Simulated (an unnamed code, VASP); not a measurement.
# AlGa3N4 (Pm): VASP beside the unnamed code

Wanted: the spread between two codes on one cell, functional and k mesh. The cell is taken from a series of runs on this material, whose earlier steps may have relaxed, scaled, displaced or heated it; both programs get it as it stands.

Calculated with the unnamed code; plane waves, with VASP 6.6.1 beside it; r2SCAN.

## 1. The structure

The structure is monoclinic, space group Pm (No. 6). Conventional cell: a = 5.146 Å, b = 3.167 Å, c = 5.484 Å, α = 90.00°, β = 90.04°, γ = 90.00°. Al has 4 N at 1.89 to 1.90 Å nearest. Ga has 4 N at 1.94 to 1.96 Å nearest. Nearest to Ga lie 4 N at 1.94 to 1.97 Å. Nearest to Ga lie 4 N at 1.95 to 1.96 Å. Nearest to N lie 1 Al at 1.89 Å and 3 Ga at 1.95 to 1.96 Å. Nearest to N lie 2 Al at 1.90 Å and 2 Ga at 1.96 to 1.97 Å. Farther neighbours and most contacts between anions are not listed.

As a file:

```cif
data_structure
_symmetry_space_group_name_H-M 'P 1'
_symmetry_Int_Tables_number 1
_cell_length_a 5.1456
_cell_length_b 3.1671
_cell_length_c 5.4837
_cell_angle_alpha 90.000
_cell_angle_beta 90.039
_cell_angle_gamma 90.000
_cell_volume 89.36
loop_
_atom_site_label
_atom_site_type_symbol
_atom_site_fract_x
_atom_site_fract_y
_atom_site_fract_z
_atom_site_occupancy
Al1 Al 0.00050 0.50000 0.66730 1
Ga2 Ga 0.49914 0.50000 0.33515 1
Ga3 Ga 0.49913 0.00000 0.83133 1
Ga4 Ga 0.99991 0.00000 0.16624 1
N5 N 0.11924 0.50000 0.34130 1
N6 N 0.11683 0.00000 0.82526 1
N7 N 0.62025 0.00000 0.16615 1
N8 N 0.63260 0.50000 0.66727 1
```

## 2. The unnamed code: relaxation of cell and atoms, r2SCAN

The unnamed code runs on its PAW soft_1 files.

The relaxed volume is the usual yardstick between codes: in a stiff, nearly cubic crystal its relative difference is about their pressure difference at one cell divided by the bulk modulus.

File input.yaml:

```yaml
crystal:
  lattice:
    - [5.1455898, 0.0, 0.0]
    - [0.0, 3.1670776, 0.0]
    - [-0.0037175, 0.0, 5.4836534]
  atoms:
    - { symbol: Al, position: [0.00050108, 0.5, 0.6673044] }
    - { symbol: Ga, position: [0.49913931, 0.5, 0.33514653] }
    - { symbol: Ga, position: [0.49913488, 0.0, 0.83132616] }
    - { symbol: Ga, position: [0.99990822, 0.0, 0.16624089] }
    - { symbol: "N", position: [0.11923844, 0.5, 0.34129715] }
    - { symbol: "N", position: [0.11682905, 0.0, 0.82526452] }
    - { symbol: "N", position: [0.62024701, 0.0, 0.16615093] }
    - { symbol: "N", position: [0.63260202, 0.5, 0.66727042] }
basis:
  ecutwfc: 500
  xc_grid: 2
hamiltonian:
  xc: r2scan
  pseudopotentials: { kind: paw, paw: { folder: soft_1 } }
kpoints:
  mp_grid: { grid: [5, 8, 5] }
scf:
  occupations: { method: fermi_dirac, width: 0.01 }
  max_iter: 150
output:
  forces: true
  stress: true
relax:
  f_tol: 0.01
  max_steps: 60
  cell: {}
checkpoint:
  write: "../r2scan.run"
  compress: false
  write_wavefunctions: false
  write_every: 100000
```

Run with:

```
> dft run input.yaml --threads 4 --pin off --max-ram 6594MiB --backend cpu --events-out ev --progress --plain --runs-dir out
```

Numbers of over 12 decimals in the logs are rounded to 6 here.

What it wrote:

```text
Engine: dft, aarch64-unknown-linux-gnu
Pseudopotentials: kind: paw
Pseudopotential: Al, paw, valence charge 3, recommended cutoff 500 eV (meta_gga), soft_1/Al.paw
Pseudopotential: Ga, paw, valence charge 13, recommended cutoff 500 eV (meta_gga), soft_1/Ga.paw
Pseudopotential: N, paw, valence charge 5, recommended cutoff 500 eV (meta_gga), soft_1/N.paw
Functional definition: r2SCAN
  parameter k0 = 0.174
  parameter k1 = 0.065
  parameter a1 = 4.9479
  exchange = r2scan_x(k0 = k0, k1 = k1, a1 = a1)
  correlation = r2scan_c
Crystal: 8 atoms, lattice volume = 89.364 Å³
Basis set: ecut = 500 eV, 2243 PW (Γ), exchange–correlation on 80×48×80 points (8 copies of the dense FFT grid, shifted against one another)
Bands: 39, of which v1, the nominal top of the filled ones, is band 31 counted from 1 (30 counted from 0)
Symmetry: 2 space group operations
Space group: Pm (ITA 6), of the structure as read, at distance tolerance 4.5e-5 Å
k-points: 65 of 200 (time reversal used)
Non-local potential: Al, projectors of the file, l = 0: 2, l = 1: 2, l = 2: 1
Non-local potential: Ga, projectors of the file, l = 0: 2, l = 1: 2, l = 2: 3, l = 3: 1
Non-local potential: N, projectors of the file, l = 0: 2, l = 1: 2, l = 2: 1
PAW form: soft (Blöchl's): semilocal exchange-correlation on the pseudo side does not see the compensation charge
PAW frozen core: Al, regenerated for the run's functional (the file was generated under x = pbe(κ = 0.804, μ = 0.219515), c = pbe(β = 0.066725))
PAW frozen core: Ga, regenerated for the run's functional (the file was generated under x = pbe(κ = 0.804, μ = 0.219515), c = pbe(β = 0.066725))
PAW frozen core: N, regenerated for the run's functional (the file was generated under x = pbe(κ = 0.804, μ = 0.219515), c = pbe(β = 0.066725))
PAW one-centre angular grid: Al, 302 points (default); XC on 160 Gauss nodes
PAW one-centre angular grid: Ga, 590 points (default); XC on 160 Gauss nodes
PAW one-centre angular grid: N, 302 points (default); XC on 160 Gauss nodes
Initial density: superposition of atomic densities (chi_scale 0.1, normalization cell, long waves kept (reshape's long-wave potential 0.10 eV rms))
Initial wavefunctions: pseudopotential atomic-orbital guess
Functional: x = r2scan, c = r2scan; τ floored in thin density (d = 2e-4 eV/Å³)
SCF iter   1: F=—  HF=-13459.993632 eV  |F-HF|=—  |Δ(HF+E_count)|=         —  Δρ=1.22e-1  dr2=1.16e1  dr2_τ=1.33e0  ethr=3.10e-3  ⟨swp⟩=6.1  Hψ=9638  notcnv=0
preconditioner: auto → Resta (q_TF=auto, 2.567 Å⁻¹)  ε∞=4.0  [insulator: Δε(μ)=3.466 eV  Ē_g=17.741 eV  σ=0.010 eV  W_gap=1.00  n_scr=22 (ndim 8)  ℏωp=30.9 eV  f_vac=0.000  D(μ)=0.00/eV (n_scr^D=0)  ε∞_Penn≈4.0]
SCF iter   2: F=—  HF=-13457.449145 eV  |F-HF|=—  |Δ(HF+E_count)|=    2.54e0  Δρ=5.21e-2  dr2=1.43e0  dr2_τ=1.87e-1  ethr=3.10e-3  ⟨swp⟩=3.0  Hψ=5671  notcnv=0  defer=198
SCF iter   3: F=—  HF=-13457.631618 eV  |F-HF|=—  |Δ(HF+E_count)|=   1.82e-1  Δρ=1.94e-2  dr2=2.55e-1  dr2_τ=1.63e-2  ethr=2.31e-3  ⟨swp⟩=2.0  Hψ=2659  notcnv=0  defer=133
automatic band count: iteration 3 solves 38 bands in place of 39: the levels show a gap, and the empty bands left out lie too high to hold charge; the band table lists the bands solved (type scf.n_extra_bands for more)
SCF iter   4: F=—  HF=-13457.623231 eV  |F-HF|=—  |Δ(HF+E_count)|=   8.39e-3  Δρ=3.58e-3  dr2=7.02e-3  dr2_τ=5.26e-4  ethr=4.11e-4  ⟨swp⟩=2.8  Hψ=4406  notcnv=0  defer=133
SCF iter   5: F=—  HF=-13457.628552 eV  |F-HF|=—  |Δ(HF+E_count)|=   5.32e-3  Δρ=2.05e-3  dr2=2.56e-3  dr2_τ=1.24e-4  ethr=1.13e-5  ⟨swp⟩=2.8  Hψ=4775  notcnv=0  defer=133
SCF iter   6: F=—  HF=-13457.626326 eV  |F-HF|=—  |Δ(HF+E_count)|=   2.23e-3  Δρ=4.15e-4  dr2=1.85e-4  dr2_τ=8.72e-6  ethr=4.13e-6  ⟨swp⟩=2.0  Hψ=4648  notcnv=0  defer=133
SCF iter   7: F=—  HF=-13457.626337 eV  |F-HF|=—  |Δ(HF+E_count)|=   1.16e-5  Δρ=1.34e-4  dr2=1.59e-5  dr2_τ=1.27e-6  ethr=2.99e-7  ⟨swp⟩=2.0  Hψ=4316  notcnv=0  defer=133
SCF iter   8: F=—  HF=-13457.626341 eV  |F-HF|=—  |Δ(HF+E_count)|=   3.79e-6  Δρ=6.04e-5  dr2=3.22e-6  dr2_τ=3.53e-7  ethr=2.56e-8  ⟨swp⟩=2.0  Hψ=4309  notcnv=0  defer=133
SCF iter   9: F=—  HF=-13457.626340 eV  |F-HF|=—  |Δ(HF+E_count)|=   6.09e-7  Δρ=1.41e-5  dr2=1.83e-7  dr2_τ=1.85e-8  ethr=5.19e-9  ⟨swp⟩=2.0  Hψ=4349  notcnv=0  defer=133
SCF iter  10: F=-13457.626340 eV  HF=-13457.626340 eV  |F-HF|=8.45e-9  |Δ(HF+E_count)|=   1.79e-8  Δρ=5.28e-6  dr2=2.08e-8  dr2_τ=6.62e-10  ethr=1.61e-10  ⟨swp⟩=4.0  Hψ=8613  notcnv=0
SCF 1 converged in 10 iterations: F = -13457.626340 eV  dr2 = 2.08e-8
  greatest PAW one-centre occupation: 0.994 electrons in one spin orbital (limit 2), on the Ga atom at site 3 (counted from 0), in its partial waves of l = 2
relax step   1: F+E_penalty+E_count = -13457.62634049 eV  Δ(F+E_penalty+E_count) = +0.000e0 eV  max|allowed force component| = 1.006e-1 eV/Å  Δτ_max = 0.0000 Å  P = -0.717 GPa  Ω = 89.364 Å³  (10 SCF iters, dr2 threshold 1.00e-7 eV, accepted)
[...]
relax step   2: F+E_penalty+E_count = -13457.62757881 eV  Δ(F+E_penalty+E_count) = -1.238e-3 eV  max|allowed force component| = 4.522e-2 eV/Å  Δτ_max = 0.0027 Å  P = -0.270 GPa  Ω = 89.164 Å³  energy of the carried Pulay correction = +1.139e-4 eV  (4 SCF iters, dr2 threshold 8.00e-7 eV, accepted)
[...]
relax step   3: F+E_penalty+E_count = -13457.62786291 eV  Δ(F+E_penalty+E_count) = -2.841e-4 eV  max|allowed force component| = 5.787e-3 eV/Å  Δτ_max = 0.0018 Å  P = +0.014 GPa  Ω = 89.037 Å³  energy of the carried Pulay correction = +1.860e-4 eV  (5 SCF iters, dr2 threshold 2.09e-7 eV, accepted)
[...]
relax step   4: F+E_penalty+E_count = -13457.62766711 eV  Δ(F+E_penalty+E_count) = +1.958e-4 eV  max|allowed force component| = 5.775e-3 eV/Å  Δτ_max = 0.0000 Å  P = +0.014 GPa  Ω = 89.037 Å³  stress off target by 2.55e-2 GPa  SCF on the basis re-selected at this cell (its energy is not comparable with the rows above)  (5 SCF iters)
basis re-selected at this cell: Δ(F+E_penalty+E_count) = +1.958e-4 eV, ΔP = -0.000 GPa vs the last step (what re-selecting the basis moved, of the pressure what is left beyond the Pulay correction that the steps carried, after the strain that the cell walked since its last selection, with what the two solves' SCF thresholds leave and, on support functions, any second-order correction that the steps lacked; it is no m [...]
SCF converged after 5 iterations
Free energy (F): -13457.627667 eV
Harris-Foulkes:  -13457.627667 eV  (|F-HF|=2.18e-11)
Internal energy: -13457.627667 eV  (E = F + TS)
E sigma→0 (E₀):  -13457.627667 eV
Fermi energy:    10.331657 eV
--- Per-component energies (eV) ---
  E_band       = -45.417076
  E_kinetic    = 879.512335
  E_local      = -4993.265230  (includes V_loc(G=0)·N_el)
  E_nonlocal   = -115.280844
  E_hartree    = 3037.275076
  E_xc         = -443.886585
  E_vxc        = -537.977688  (∫ρ·V_xc dr)
  E_paw        = -7029.888241  (= ΣΔE_a)
  E_vpaw       = -1382.128090  (= ΣTr[D̂ρ^β])
  E_aug_tail   = 0.000075  (compensation charges beyond the density's cutoff)
  E_vtau       = 29.172514  (kinetic-family band-sum trace: ∫τ·v_τ [+ j·A + Jᵃ·Aᵃ] dr)
  E_ewald      = -4789.956691
  E_core_change = -2.137563  (= ΣΔE_core)
  E_smearing   = -0.000000  (= −TS)
  E_closure    = -0.000000  (closes the sum)
  Σ components = -13457.627667   (vs F -13457.627667, Δ=0.00e0)
--- Forces (eV/Å), atoms counted from 1 ---
  atom   1  Al     0.00614745     0.00000000     0.00235647
  atom   2  Ga     0.00183393    -0.00000000     0.00114412
  atom   3  Ga     0.00187529    -0.00000000    -0.00107709
  atom   4  Ga    -0.00141754    -0.00000000    -0.00174197
  atom   5  N      0.00010374    -0.00000000    -0.00135010
  atom   6  N     -0.00086994    -0.00000000    -0.00053687
  atom   7  N      0.00031865    -0.00000000    -0.00047833
  atom   8  N     -0.00501138    -0.00000000    -0.00116015
  max |Σ_I F_I| component: 2.98e-3 eV/Å
--- Stress (GPa, compression-positive) ---
        0.024059       0.000000      -0.004529
        0.000000       0.007876       0.000000
       -0.004643       0.000000       0.010930
  P = ⅓ Tr σ = 0.0143 GPa (0.143 kbar)
--- Relaxed structure (3 steps of the walk, 3 accepted, 1 SCFs on fresh bases) ---
  F+E_penalty+E_count = -13457.62766711 eV   max|allowed force component| = 5.775e-3 eV/Å   (the final SCF, on the basis selected at the relaxed cell)
  cell:  # Å, volume = 89.0369 Å³
    - [5.138971, 0, 0.000156875]
    - [0, 3.163428, -8.6415234846193485e-19]
    - [-0.00354554, -1.4962663577897305e-18, 5.476915]
  atoms:
    - { symbol: Al, position: [0.000534851, 0.5, 0.667273] }
    - { symbol: Ga, position: [0.499155, 0.5, 0.335061] }
    - { symbol: Ga, position: [0.499235, 0, 0.831461] }
    - { symbol: Ga, position: [0.999871, 0, 0.166217] }
    - { symbol: N, position: [0.119417, 0.5, 0.340615] }
    - { symbol: N, position: [0.117329, 2.4535798305133795e-19, 0.825903] }
    - { symbol: N, position: [0.620239, 0, 0.166194] }
    - { symbol: N, position: [0.631819, 0.5, 0.667277] }
```

The job ended after 41 s (4 threads of Arm Neoverse V1, shared host; peak memory 0.56 GiB).

(Part 1 of 2 ends here.)

[Lines on the potential files, build, host, timing and source positions are cut from VASP's logs without a mark.]

[Logs are printed without paths, hosts, clocks, repeated set-up lines and the standing remarks that a program may print on its own settings, such as how far it seeks lower states.]

[Hosts, paths, dates, database ids (printed as entryN), source tags and the programs' standing remarks are cut or masked in the printed files.]

[VASP runs that did not converge can be left out without a line of their own.]
